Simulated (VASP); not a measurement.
# NdSb: equation of state with PBE

NdSb:

```
CELL_PARAMETERS angstrom
0.00000 3.16900 3.16900
3.16900 0.00000 3.16900
3.16900 3.16900 0.00000
ATOMIC_POSITIONS crystal
Nd 0.00000 0.00000 0.00000
Sb 0.50000 0.50000 0.50000
```

```
Program             : VASP 6.6.1
Task                : equation of state
Functional          : PBE
Potentials or basis : VASP PAW PBE potentials, release 64 (Nd, Sb)
Cutoff              : 520 eV
k mesh              : 7 × 7 × 7
Occupations         : fermi-dirac, width 0.05 eV
Spin                : collinear spin, ferromagnetic start
Starting moments    : [3.0, 0.0] μB
```

```json
{
  "Equilibrium volume": "33.36 Å³/atom",
  "Bulk modulus": "46 GPa",
  "Pressure derivative of the bulk modulus": "4.2"
}
```

Energy against volume, from the lowest point:
```
volume (Å³/atom)  energy (meV/atom)
          29.915              60.80
          30.552              38.86
          31.188              22.34
          31.825              10.65
          32.461               3.35
          33.098               0.00
          33.734               0.31
```

All runs of the series together: 18 min on 1 thread of Intel(R) Xeon(R) Platinum 8375C CPU @ 2.90GHz (Ice Lake) (shared host).

Caveat: the magnetic or orbital state may not be the lowest; without U or exact exchange the f levels are misplaced, which can shift volumes. The state reached can hang on the start; a lower one may exist.
